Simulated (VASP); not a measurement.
# CaAu5 (F-43m) in VASP: notebook

Runs on CaAu5. Level: r2SCAN. Tasks: single point.

Program: VASP 6.6.1. These are calculated values, not measurements. Logs are shortened: lines on timing, memory, paths and dates and some standing lists are left out, and cuts for length are marked.

**1. The cell of the first run**

It takes space group F-43m (No. 216, cubic). The conventional cell has a = 7.771 Å, b = 7.771 Å, c = 7.771 Å, α = 90.00°, β = 90.00°, γ = 90.00°. Within 4.2 Å of Ca (site symmetry -43m) lie 16 Au at 3.22 to 3.37 Å. Within 4.2 Å of Au (site symmetry -43m) lie 12 Au at 3.22 Å and 4 Ca at 3.37 Å. Au (site symmetry 3m) has 9 Au at 2.74 to 3.22 Å and 3 Ca at 3.22 Å within 3.6 Å.

**2. Single point, r2SCAN**

File POSCAR:

```
CaAu5
1.0
    0.0000000000      3.8857219002      3.8857219002
    3.8857219002      0.0000000000      3.8857219002
    3.8857219002      3.8857219002      0.0000000000
Ca Au
1 5
Direct
    0.0000000000      0.0000000000      0.0000000000
    0.7500000000      0.7500000000      0.7500000000
    0.3753003541      0.8740989377      0.3753003541
    0.3753003541      0.3753003541      0.8740989377
    0.3753003541      0.3753003541      0.3753003541
    0.8740989377      0.3753003541      0.3753003541
```

File INCAR.step1:

```
SYSTEM = CaAu5
ALGO = Normal
EDIFF = 1E-4
ENCUT = 520
GGA = PE
ISMEAR = 0
LASPH = .TRUE.
LCHARG = .FALSE.
LREAL = .FALSE.
LWAVE = .TRUE.
NBANDS = 42
NELM = 60
PREC = Accurate
SIGMA = 0.1
```

File INCAR.step2:

```
SYSTEM = CaAu5
ALGO = Normal
EDIFF = 1E-6
ENCUT = 520
ISIF = 2
ISMEAR = 0
ISTART = 1
LASPH = .TRUE.
LCHARG = .FALSE.
LMIXTAU = .TRUE.
LREAL = .FALSE.
LWAVE = .FALSE.
METAGGA = R2SCAN
NBANDS = 42
NELM = 60
PREC = Accurate
SIGMA = 0.1
```

File KPOINTS:

```
k-points
0
G
  8 8 8
  0 0 0
```

Potentials or basis: VASP PAW PBE potentials, release 64 (Ca_sv, Au).

The run is started by

```bash
> cat potpaw_PBE.64/Ca_sv/POTCAR potpaw_PBE.64/Au/POTCAR > POTCAR
> cp INCAR.step1 INCAR
> mpirun -np 1 vasp_std > vasp.out
> cp INCAR.step2 INCAR
> mpirun -np 1 vasp_std > vasp.out
```

OUTCAR:

```text
SYSTEM = CaAu5
   EDIFF = 1E-6
   ENCUT = 520
   ISIF = 2
   ISMEAR = 0
   ISTART = 1
   LASPH = .TRUE.
   LREAL = .FALSE.
   METAGGA = R2SCAN
   NELM = 60
   PREC = Accurate

 ion  position               nearest neighbor table
   1  0.000  0.000  0.000-   3 3.22   4 3.22   6 3.22   5 3.22   5 3.22   5 3.22   4 3.22   3 3.22
                             6 3.22   3 3.22   4 3.22   6 3.22   2 3.37   2 3.37   2 3.37   2 3.37
   2  0.750  0.750  0.750-   3 3.22   6 3.22   4 3.22   4 3.22   3 3.22   6 3.22   5 3.22   5 3.22
                             5 3.22   3 3.22   4 3.22   6 3.22   1 3.37   1 3.37   1 3.37   1 3.37
   3  0.375  0.874  0.375-   4 2.74   5 2.74   6 2.74   4 2.75   5 2.75   6 2.75   2 3.22   2 3.22
                             2 3.22   1 3.22   1 3.22   1 3.22
   4  0.375  0.375  0.874-   3 2.74   5 2.74   6 2.74   5 2.75   3 2.75   6 2.75   2 3.22   2 3.22
                             2 3.22   1 3.22   1 3.22   1 3.22
   5  0.375  0.375  0.375-   3 2.74   4 2.74   6 2.74   4 2.75   3 2.75   6 2.75   2 3.22   2 3.22
                             2 3.22   1 3.22   1 3.22   1 3.22
   6  0.874  0.375  0.375-   3 2.74   4 2.74   5 2.74   5 2.75   4 2.75   3 2.75   2 3.22   2 3.22
                             2 3.22   1 3.22   1 3.22   1 3.22

  LATTYP: Found a face centered cubic cell.
 ALAT       =     7.7714438004

  Lattice vectors:

 A1 = (   0.0000000000,   3.8857219002,   3.8857219002)
 A2 = (   3.8857219002,   0.0000000000,   3.8857219002)
 A3 = (   3.8857219002,   3.8857219002,   0.0000000000)

Analysis of symmetry for initial positions (statically):
=====================================================================
 Subroutine PRICEL returns:
 Original cell was already a primitive cell.

 Routine SETGRP: Setting up the symmetry group for a
 face centered cubic supercell.

 Subroutine GETGRP returns: Found 24 space group operations
 (whereof 24 operations were pure point group operations)
 out of a pool of 48 trial point group operations.

The static configuration has the point symmetry T_d .

Analysis of symmetry for dynamics (positions and initial velocities):
=====================================================================
 Subroutine PRICEL returns:
 Original cell was already a primitive cell.

 Routine SETGRP: Setting up the symmetry group for a
 face centered cubic supercell.

 Subroutine GETGRP returns: Found 24 space group operations
 (whereof 24 operations were pure point group operations)
 out of a pool of 48 trial point group operations.

The dynamic configuration has the point symmetry T_d .

 Subroutine INISYM returns: Found 24 space group operations
 (whereof 24 operations are pure point group operations),
 and found     1 'primitive' translations

----------------------------------------------------------------------------------------

                                     Primitive cell

  volume of cell :     117.3397

  direct lattice vectors                    reciprocal lattice vectors
     0.000000000  3.885721900  3.885721900    -0.128676218  0.128676218  0.128676218
     3.885721900  0.000000000  3.885721900     0.128676218 -0.128676218  0.128676218
     3.885721900  3.885721900  0.000000000     0.128676218  0.128676218 -0.128676218

  length of vectors
     5.495240611  5.495240611  5.495240611     0.222873748  0.222873748  0.222873748

  position of ions in fractional coordinates (direct lattice)
     0.000000000  0.000000000  0.000000000
     0.750000000  0.750000000  0.750000000
     0.375300354  0.874098938  0.375300354
     0.375300354  0.375300354  0.874098938
     0.375300354  0.375300354  0.375300354
     0.874098938  0.375300354  0.375300354

  ion indices of the primitive-cell ions
   primitive index   ion index
                 1           1
                 2           2
                 3           3
                 4           4
                 5           5
                 6           6

----------------------------------------------------------------------------------------

 KPOINTS: k-points

Automatic generation of k-mesh.
 Grid dimensions read from file:
 generate k-points for:    8    8    8

 Generating k-lattice:

  Cartesian coordinates                     Fractional coordinates (reciprocal lattice)
    -0.016084527  0.016084527  0.016084527     0.125000000  0.000000000  0.000000000
     0.016084527 -0.016084527  0.016084527     0.000000000  0.125000000  0.000000000
     0.016084527  0.016084527 -0.016084527     0.000000000  0.000000000  0.125000000

  Length of vectors
     0.027859219  0.027859219  0.027859219

  Shift w.r.t. Gamma in fractional coordinates (k-lattice)
     0.000000000  0.000000000  0.000000000

 Subroutine IBZKPT returns following result:
 ===========================================

 Found     29 irreducible k-points:

 Following reciprocal coordinates:
            Coordinates               Weight
  0.000000  0.000000  0.000000      1.000000
  0.125000  0.000000  0.000000      8.000000
  0.250000  0.000000  0.000000      8.000000
  0.375000  0.000000  0.000000      8.000000
  0.500000  0.000000  0.000000      4.000000
  0.125000  0.125000  0.000000      6.000000
[... 16 lines left out ...]
  0.500000  0.250000  0.125000     48.000000
 -0.375000  0.250000  0.125000     24.000000
 [... further k-points ...]
   k-points           NKPTS =     29   k-points in BZ     NKDIM =     29   number of bands    NBANDS=     42
   number of dos      NEDOS =    301   number of ions     NIONS =      6
   total plane-waves  NPLWV =  74088
   dimension x,y,z NGX =    42 NGY =   42 NGZ =   42
   dimension x,y,z NGXF=    84 NGYF=   84 NGZF=   84
   ions per type =               1   5
   NGX,Y,Z   is equivalent  to a cutoff of  12.71, 12.71, 12.71 a.u.
   NGXF,Y,Z  is equivalent  to a cutoff of  25.41, 25.41, 25.41 a.u.
 SYSTEM =  CaAu5
   PREC   = accura    normal or accurate (medium, high low for compatibility)
   ISTART =      1    job   : 0-new  1-cont  2-samecut
   ICHARG =      0    charge: 1-file 2-atom 10-const
   ISPIN  =      1    spin polarized calculation?
   LNONCOLLINEAR =      F non collinear calculations
   LSORBIT =      F    spin-orbit coupling
   LASPH  =      T    aspherical Exc in radial PAW
   ENCUT  =  520.0 eV  38.22 Ry    6.18 a.u.  10.22 10.22 10.22*2*pi/ulx,y,z
   NELM   =     60;   NELMIN=  2; NELMDL=  0     # of ELM steps
   EDIFF  = 0.1E-05   stopping-criterion for ELM
   LREAL  =      F    real-space projection
[... 7 lines left out ...]
   TEBEG  =    0.0;   TEEND  =   0.0 temperature during run
   PSTRESS=    0.0 pullay stress
   NELECT =      65.0000    total number of electrons
   NUPDOWN=      -1.0000    fix difference up-down
   EMIN   =  10.00;   EMAX   =-10.00  energy-range for DOS
   EFERMI =   0.00;   METHOD = LEGACY
   ISMEAR =     0;   SIGMA  =   0.10  broadening in eV -4-tet -1-fermi 0-gaus
   EFERMI_NEDOS =   21; number of points for ismear=-14 and -15
   IALGO  =     38    algorithm
   IMIX   =      4    mixing-type and parameters
     AMIX     =   0.40;   BMIX     =  1.00
     AMIX_MAG =   1.60;   BMIX_MAG =  1.00
  volume/ion in A,a.u.               =      19.56       131.97
  Fermi-wavevector in a.u.,A,eV,Ry     =   1.344511  2.540757 24.595371  1.807709
  Thomas-Fermi vector in A             =   2.472498
   LORBIT       =      0    0 simple, 1 ext, 2 COOP (PROOUT), +10 PAW based schemes
   METAGGA = R2SCAN    functional components
   LHFCALC =     F    Hartree Fock is set to
   AEXX    =    0.0000 exact exchange contribution
   IVDW    =     0    specifies the selected vdW correction
   LEPSILON=     F    determine dielectric tensor
   LRPA    =     F    only Hartree local field effects (RPA)
 non-spin polarized calculation
 Gauss-broadening in eV      SIGMA  =   0.10
  energy-cutoff  :      520.00
  volume of cell :      117.34
 maximum number of plane-waves:      3180
 NGX is ok and might be reduce to    42
   NGX = 21   NGY = 21   NGZ = 21

 number of electron      65.0000007 magnetization

 Free energy of the ion-electron system (eV)
  ---------------------------------------------------
  ext. energy  EPLUGINS =         0.00000000
  ---------------------------------------------------
  free energy    TOTEN  =      -262.67033309 eV

  energy without entropy =     -262.66105621  energy(sigma->0) =     -262.66569465

 E-fermi :   7.7560     XC(G=0): -12.4001

 val. band max:        7.7269107569   @ k =   0.5000   0.2500   0.0000
 cond. band min:       7.7650665296   @ k =   0.1250   0.0000   0.0000
 fundamental gap:      0.0381557727
 Fermi energy:         7.7559997168

 k-point     1 :       0.0000    0.0000    0.0000
  band No.  band energies     occupation
      1     -35.4389      2.00000
      2     -15.5843      2.00000
      3     -15.5843      2.00000
      4     -15.5842      2.00000
      5      -2.1168      2.00000
      6       0.0606      2.00000
[... 34 lines left out ...]
     41      13.7181      0.00000
     42      13.7181      0.00000

 k-point     2 :       0.1250    0.0000    0.0000
  band No.  band energies     occupation
      1     -35.4389      2.00000
      2     -15.5851      2.00000
      3     -15.5842      2.00000
      4     -15.5842      2.00000
      5      -1.9804      2.00000
      6       0.1594      2.00000
[... 34 lines left out ...]
     41      13.5322      0.00000
     42      13.5322      0.00000

 k-point     3 :       0.2500    0.0000    0.0000
  band No.  band energies     occupation
      1     -35.4388      2.00000
      2     -15.5870      2.00000
      3     -15.5841      2.00000
      4     -15.5840      2.00000
      5      -1.6103      2.00000
      6       0.4182      2.00000
[... 34 lines left out ...]
     41      13.2731      0.00000
     42      13.2731      0.00000

 k-point     4 :       0.3750    0.0000    0.0000
  band No.  band energies     occupation
      1     -35.4388      2.00000
      2     -15.5889      2.00000
      3     -15.5839      2.00000
      4     -15.5839      2.00000
      5      -1.1624      2.00000
      6       0.7118      2.00000
[... 844 lines left out ...]
     41      13.3201      0.00000
     42      13.8439      0.00000

 k-point    23 :       0.5000    0.2500    0.1250
  band No.  band energies     occupation
      1     -35.4387      2.00000
      2     -15.5881      2.00000
      3     -15.5852      2.00000
      4     -15.5841      2.00000
      5      -0.8180      2.00000
      6       0.7292      2.00000
[... 34 lines left out ...]
     41      13.4832      0.00000
     42      14.1803      0.00000

 k-point    24 :      -0.3750    0.2500    0.1250
  band No.  band energies     occupation
      1     -35.4387      2.00000
      2     -15.5885      2.00000
      3     -15.5852      2.00000
      4     -15.5842      2.00000
      5      -0.5809      2.00000
      6       0.8999      2.00000
[... 34 lines left out ...]
     41      13.5317      0.00000
     42      14.6015      0.00000

 [... further k-points ...]

------------------------ aborting loop because EDIFF is reached ----------------------------------------

  FORCE on cell =-STRESS in cart. coord.  units (eV):
  Direction    XX          YY          ZZ          XY          YZ          ZX
  --------------------------------------------------------------------------------------
  -------------------------------------------------------------------------------------
  Total        0.9298349      0.9298349      0.9298349     -0.0000000     -0.0000000      0.0000000
  in kB       12.6961272     12.6961272     12.6961272     -0.0000000     -0.0000000      0.0000000
  external PRESSURE =      12.6961272 kB  Pullay stress =       0.0000000 kB

 VOLUME and BASIS-vectors are now :
 -----------------------------------------------------------------------------
  energy-cutoff  :      520.00
  volume of cell :      117.34
      direct lattice vectors                 reciprocal lattice vectors
     0.000000000  3.885721900  3.885721900    -0.128676218  0.128676218  0.128676218
     3.885721900  0.000000000  3.885721900     0.128676218 -0.128676218  0.128676218
     3.885721900  3.885721900  0.000000000     0.128676218  0.128676218 -0.128676218

 POSITION                                       TOTAL-FORCE (eV/Angst)
 -----------------------------------------------------------------------------------
      0.00000      0.00000      0.00000         0.000000      0.000000      0.000000
      5.82858      5.82858      5.82858         0.000000      0.000000      0.000000
      4.85482      2.91663      4.85482        -0.000347      0.000347     -0.000347
      4.85482      4.85482      2.91663        -0.000347     -0.000347      0.000347
      2.91663      2.91663      2.91663         0.000347      0.000347      0.000347
      2.91663      4.85482      4.85482         0.000347     -0.000347     -0.000347
 -----------------------------------------------------------------------------------
    total drift:                                0.000000      0.000000      0.000000

  FREE ENERGIE OF THE ION-ELECTRON SYSTEM (eV)
  ---------------------------------------------------
  free  energy   TOTEN  =      -262.6703330859 eV

  energy  without entropy=     -262.6610562128  energy(sigma->0) =     -262.66569465
```

It took 5.9 min on 1 thread of AMD EPYC 9R45 (Zen 5), shared host; peak memory 0.32 GiB.

Results:

```yaml
Free_energy: -262.6703 eV
Pressure: 1.3 GPa
Band_gap_on_the_k_mesh: zero (an odd number of electrons rules out a gap without spin polarisation)
```

Caveat: the PAW data sets were made with another functional, which shifts forces and pressure a little; spin-orbit coupling is left out, which moves the levels of the heavy elements.

**3. Single point, r2SCAN**

This run uses another cell than the first one, of 19.73 Å³/atom.

File POSCAR:

```
CaAu5
1.0
    0.0000000000      3.8968689296      3.8968689296
    3.8968689296      0.0000000000      3.8968689296
    3.8968689296      3.8968689296      0.0000000000
Ca Au
1 5
Direct
    0.0000000000      0.0000000000      0.0000000000
    0.7500000000      0.7500000000      0.7500000000
    0.3753071074      0.8740786778      0.3753071074
    0.3753071074      0.3753071074      0.8740786778
    0.3753071074      0.3753071074      0.3753071074
    0.8740786778      0.3753071074      0.3753071074
```

File INCAR.step1:

```
  ALGO = Normal
  EDIFF = 1E-4
  ENCUT = 520
  GGA = PE
  ISMEAR = 0
  LASPH = True
  LCHARG = False
  LREAL = False
  LWAVE = True
  NBANDS = 42
  NELM = 100
  PREC = Accurate
  SIGMA = 0.1
```

File INCAR.step2:

```
  ALGO = Normal
  EDIFF = 1E-7
  ENCUT = 520
  ISIF = 2
  ISMEAR = 0
  ISTART = 1
  LASPH = True
  LCHARG = False
  LMIXTAU = True
  LREAL = False
  LWAVE = False
  METAGGA = R2SCAN
  NBANDS = 42
  NELM = 100
  PREC = Accurate
  SIGMA = 0.1
```

File KPOINTS:

```
k-points
0
Gamma
  8 8 8
```

Potentials or basis: VASP PAW PBE potentials, release 64 (Ca_sv, Au).

The run is started by

```bash
> cat potpaw_PBE.64/Ca_sv/POTCAR potpaw_PBE.64/Au/POTCAR > POTCAR
> cp INCAR.step1 INCAR
> mpirun -np 1 vasp_std > vasp.out
> cp INCAR.step2 INCAR
> mpirun -np 1 vasp_std > vasp.out
```

Wall time 7.4 min (1 thread of AMD EPYC 9R45 (Zen 5), shared host); peak memory 0.32 GiB.

It converged, with:

* Free energy: -262.6757 eV
* Pressure: 0.3 GPa
* Band gap on the k mesh: zero (an odd number of electrons rules out a gap without spin polarisation)

Levels at points of the mesh, in eV from the Fermi level:
```
           k point  band 29  band 30  band 31  band 32  band 33  band 34  band 35  band 36
(0.00, 0.00, 0.00)    -1.92    -1.92    -0.59     0.16     0.16     0.16     1.55     2.14
(0.50, 0.00, 0.00)    -3.16    -3.16    -1.92    -0.63     0.71     0.71     2.18     2.18
(0.50, 0.50, 0.00)    -3.32    -3.06    -3.02    -1.75     0.09     0.09     1.20     3.33
```

Caveat: the PAW data sets were made with another functional, which shifts forces and pressure a little; spin-orbit coupling is left out, which moves the levels of the heavy elements.

[end of part 1 of 2]

The gap in the log of VASP goes by the Fermi energy; the results here count the filled bands.